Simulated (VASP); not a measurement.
# TcPt (P-6m2) in VASP: single point with PBEsol

Aim: the single point of TcPt with PBEsol.

Program: VASP 6.6.1. These are calculated values, not measurements. Logs are shortened: lines on timing, memory, paths and dates and some standing lists are left out, and cuts for length are marked.

### Step 1. The cell of the first run

Symmetry: P-6m2, No. 187, hexagonal system. Conventional cell: a = 2.783 Å, b = 2.783 Å, c = 4.486 Å, α = 90.00°, β = 90.00°, γ = 120.00°. Tc (site symmetry -6m2) has 6 Pt at 2.76 Å and 6 Tc at 2.78 Å within 3.6 Å. Within 3.6 Å of Pt (site symmetry -6m2) lie 6 Tc at 2.76 Å and 6 Pt at 2.78 Å.

### Step 2. Single point, PBEsol

INCAR

```
PREC     = Accurate       # precision mode
ENCUT    = 500            # plane-wave cutoff, eV
EDIFF    = 1E-6           # SCF threshold, eV
ISMEAR   = -1             # smearing method
SIGMA    = 0.1            # smearing width, eV
LREAL    = F              # projectors in reciprocal space
LASPH    = T              # aspherical terms in the spheres
NELM     = 120            # most SCF steps
ALGO     = Normal         # electronic algorithm
ISIF     = 2              # what is computed and relaxed
LWAVE    = F              # write WAVECAR
LCHARG   = F              # write CHGCAR
GGA      = PS             # functional
NBANDS   = 18             # bands
GGA_COMPAT= F
```

KPOINTS

```
Automatic mesh
0
Gamma
  10 10 6
```

POSCAR

```
TcPt
1.0
    2.7827060000      0.0000000000      0.0000000000
   -1.3913530000      2.4098940000      0.0000000000
    0.0000000000      0.0000000000      4.4858650000
Tc Pt
1 1
Direct
    0.6666666667      0.3333333333      0.0000000000
    0.0000000000      0.0000000000      0.5000000000
```

Potentials or basis: VASP PAW PBE potentials, release 64 (Tc_pv, Pt).

Launch:

```
$ cat potpaw_PBE.64/Tc_pv/POTCAR potpaw_PBE.64/Pt/POTCAR > POTCAR
$ mpirun -np 1 vasp_std > vasp.out
```

OUTCAR:

```text
PREC = Accurate
   ENCUT = 500
   EDIFF = 1E-6
   ISMEAR = -1
   LREAL = F
   LASPH = T
   NELM = 120
   ISIF = 2
   GGA = PS

 ion  position               nearest neighbor table
   1  0.667  0.333  0.000-   2 2.76   2 2.76   2 2.76   2 2.76   2 2.76   2 2.76
   2  0.000  0.000  0.500-   1 2.76   1 2.76   1 2.76   1 2.76   1 2.76   1 2.76

  LATTYP: Found a hexagonal cell.
 ALAT       =     2.7827060000
 C/A-ratio  =     1.6120513630

  Lattice vectors:

 A1 = (   2.7827060000,   0.0000000000,   0.0000000000)
 A2 = (  -1.3913530000,   2.4098940000,   0.0000000000)
 A3 = (   0.0000000000,   0.0000000000,   4.4858650000)

Analysis of symmetry for initial positions (statically):
=====================================================================
 Subroutine PRICEL returns:
 Original cell was already a primitive cell.

 Routine SETGRP: Setting up the symmetry group for a
 hexagonal supercell.

 Subroutine GETGRP returns: Found 12 space group operations
 (whereof 12 operations were pure point group operations)
 out of a pool of 24 trial point group operations.

The static configuration has the point symmetry D_3h.

Analysis of symmetry for dynamics (positions and initial velocities):
=====================================================================
 Subroutine PRICEL returns:
 Original cell was already a primitive cell.

 Routine SETGRP: Setting up the symmetry group for a
 hexagonal supercell.

 Subroutine GETGRP returns: Found 12 space group operations
 (whereof 12 operations were pure point group operations)
 out of a pool of 24 trial point group operations.

The dynamic configuration has the point symmetry D_3h.

 Subroutine INISYM returns: Found 12 space group operations
 (whereof 12 operations are pure point group operations),
 and found     1 'primitive' translations

----------------------------------------------------------------------------------------

                                     Primitive cell

  volume of cell :      30.0823

  direct lattice vectors                    reciprocal lattice vectors
     2.782706000  0.000000000  0.000000000     0.359362434  0.207478005  0.000000000
    -1.391353000  2.409894000  0.000000000     0.000000000  0.414956011  0.000000000
     0.000000000  0.000000000  4.485865000     0.000000000  0.000000000  0.222922446
[... 78 lines left out ...]
   ISPIN  =      1    spin polarized calculation?
   LNONCOLLINEAR =      F non collinear calculations
   LSORBIT =      F    spin-orbit coupling
   LASPH  =      T    aspherical Exc in radial PAW
   ENCUT  =  500.0 eV  36.75 Ry    6.06 a.u.   5.07  5.07  8.18*2*pi/ulx,y,z
   NELM   =    120;   NELMIN=  2; NELMDL= -5     # of ELM steps
   EDIFF  = 0.1E-05   stopping-criterion for ELM
   LREAL  =      F    real-space projection
   EDIFFG = 0.1E-04   stopping-criterion for IOM
   NSW    =      0    number of steps for IOM
   IBRION =     -1    ionic relax: 0-MD 1-quasi-New 2-CG
   NFREE  =      0    steps in history (QN), initial steepest desc. (CG)
   ISIF   =      2    stress and relaxation
   ISYM   =      2    0-nonsym 1-usesym 2-fastsym
   POTIM  = 0.5000    time-step for ionic-motion
   TEBEG  =    0.0;   TEEND  =   0.0 temperature during run
   PSTRESS=    0.0 pullay stress
   NELECT =      23.0000    total number of electrons
   NUPDOWN=      -1.0000    fix difference up-down
   EMIN   =  10.00;   EMAX   =-10.00  energy-range for DOS
   EFERMI =   0.00;   METHOD = LEGACY
   ISMEAR =    -1;   SIGMA  =   0.10  broadening in eV -4-tet -1-fermi 0-gaus
   EFERMI_NEDOS =   21; number of points for ismear=-14 and -15
   IALGO  =     38    algorithm
   IMIX   =      4    mixing-type and parameters
     AMIX     =   0.40;   BMIX     =  1.00
     AMIX_MAG =   1.60;   BMIX_MAG =  1.00
  volume/ion in A,a.u.               =      15.04       101.50
  Fermi-wavevector in a.u.,A,eV,Ry     =   1.496972  2.828867 30.489630  2.240925
  Thomas-Fermi vector in A             =   2.608920
   LORBIT       =      0    0 simple, 1 ext, 2 COOP (PROOUT), +10 PAW based schemes
   GGA     = PS    functional components
   LHFCALC =     F    Hartree Fock is set to
   AEXX    =    0.0000 exact exchange contribution
   IVDW    =     0    specifies the selected vdW correction
   LEPSILON=     F    determine dielectric tensor
   LRPA    =     F    only Hartree local field effects (RPA)
 non-spin polarized calculation
  energy-cutoff  :      500.00
  volume of cell :       30.08
 maximum number of plane-waves:       776
   NGX = 11   NGY = 11   NGZ = 17

 number of electron      22.9999997 magnetization

 Free energy of the ion-electron system (eV)
  ---------------------------------------------------
  ext. energy  EPLUGINS =         0.00000000
  ---------------------------------------------------
  free energy    TOTEN  =       -18.37124620 eV

  energy without entropy =      -18.29624582  energy(sigma->0) =      -18.33374601

 E-fermi :  11.8624     XC(G=0): -13.6559

 val. band max:       11.8620094760   @ k =   0.3000   0.1000   0.0000
 cond. band min:      11.8889943127   @ k =   0.3000   0.3000   0.5000
 fundamental gap:      0.0269848367
 Fermi energy:        11.8623674502

 k-point     1 :       0.0000    0.0000    0.0000
  band No.  band energies     occupation
      1     -27.4660      2.00000
      2     -26.8334      2.00000
      3     -26.8334      2.00000
      4       2.2524      2.00000
      5       5.2030      2.00000
      6       7.9212      2.00000
[... 481 lines left out ...]
      5       5.7592      2.00000
      6       6.8007      2.00000
[... 10 lines left out ...]
     17      22.4738      0.00000
     18      23.0009      0.00000

 [... further k-points ...]

------------------------ aborting loop because EDIFF is reached ----------------------------------------

  FORCE on cell =-STRESS in cart. coord.  units (eV):
  Direction    XX          YY          ZZ          XY          YZ          ZX
  --------------------------------------------------------------------------------------
  -------------------------------------------------------------------------------------
  Total       -2.4087277     -2.4087275     -2.4450393      0.0000000      0.0000000      0.0000000
  in kB     -128.2882311   -128.2882218   -130.2221776      0.0000000      0.0000000      0.0000000
  external PRESSURE =    -128.9328768 kB  Pullay stress =       0.0000000 kB

 VOLUME and BASIS-vectors are now :
 -----------------------------------------------------------------------------
  energy-cutoff  :      500.00
  volume of cell :       30.08
      direct lattice vectors                 reciprocal lattice vectors
     2.782706000  0.000000000  0.000000000     0.359362434  0.207478005  0.000000000
    -1.391353000  2.409894000  0.000000000     0.000000000  0.414956011  0.000000000
     0.000000000  0.000000000  4.485865000     0.000000000  0.000000000  0.222922446

 POSITION                                       TOTAL-FORCE (eV/Angst)
 -----------------------------------------------------------------------------------
      1.39135      0.80330      0.00000        -0.000000      0.000000      0.000000
      0.00000      0.00000      2.24293         0.000000     -0.000000      0.000000
 -----------------------------------------------------------------------------------
    total drift:                               -0.000000     -0.000000      0.000000

  FREE ENERGIE OF THE ION-ELECTRON SYSTEM (eV)
  ---------------------------------------------------
  free  energy   TOTEN  =       -18.3712461963 eV

  energy  without entropy=      -18.2962458218  energy(sigma->0) =      -18.33374601
```

OSZICAR:

```text
N       E                     dE             d eps       ncg     rms          rms(c)
DAV:   1     0.200174472742E+03    0.20017E+03   -0.13019E+04  2016   0.122E+03
DAV:   2    -0.154906585023E+02   -0.21567E+03   -0.21086E+03  2176   0.337E+02
DAV:   3    -0.199686633596E+02   -0.44780E+01   -0.44420E+01  2344   0.538E+01
DAV:   4    -0.199940470862E+02   -0.25384E-01   -0.25377E-01  2234   0.420E+00
DAV:   5    -0.199943323887E+02   -0.28530E-03   -0.28530E-03  2232   0.449E-01    0.196E+01
DAV:   6    -0.189230919640E+02    0.10712E+01   -0.74974E+00  2176   0.192E+01    0.111E+01
DAV:   7    -0.188610163737E+02    0.62076E-01   -0.78401E+00  2126   0.174E+01    0.528E+00
DAV:   8    -0.183874342847E+02    0.47358E+00   -0.30023E+00  2092   0.103E+01    0.215E+00
DAV:   9    -0.183736850073E+02    0.13749E-01   -0.11565E-01  2198   0.216E+00    0.442E-01
DAV:  10    -0.183712584774E+02    0.24265E-02   -0.99159E-03  2278   0.708E-01    0.686E-02
DAV:  11    -0.183712497620E+02    0.87154E-05   -0.35875E-04  2378   0.137E-01    0.284E-02
DAV:  12    -0.183712461161E+02    0.36459E-05   -0.20982E-05  2178   0.395E-02    0.485E-03
DAV:  13    -0.183712461963E+02   -0.80206E-07   -0.98513E-07  1190   0.669E-03
   1 F= -.18371246E+02 E0= -.18333746E+02  d E =-.750004E-01
```

Run time: 21 s. Hardware: 1 thread of Intel Xeon 8481C, shared host; peak memory 0.16 GiB.

Results:

| Quantity | Value |
| --- | --- |
| Free energy | -18.3712 eV |
| Pressure | -12.9 GPa |
| Band gap on the k mesh | zero (an odd number of electrons rules out a gap without spin polarisation) |

Stress tensor (GPa, compression positive):
```
-12.83   0.00   0.00
  0.00 -12.83   0.00
  0.00   0.00 -13.02
```

Caveat: the cell stands under tension; the PAW data sets were made with another functional, which shifts forces and pressure a little; spin-orbit coupling is left out, which moves the levels of the heavy elements.

The gap in the log of VASP goes by the Fermi energy; the results here count the filled bands.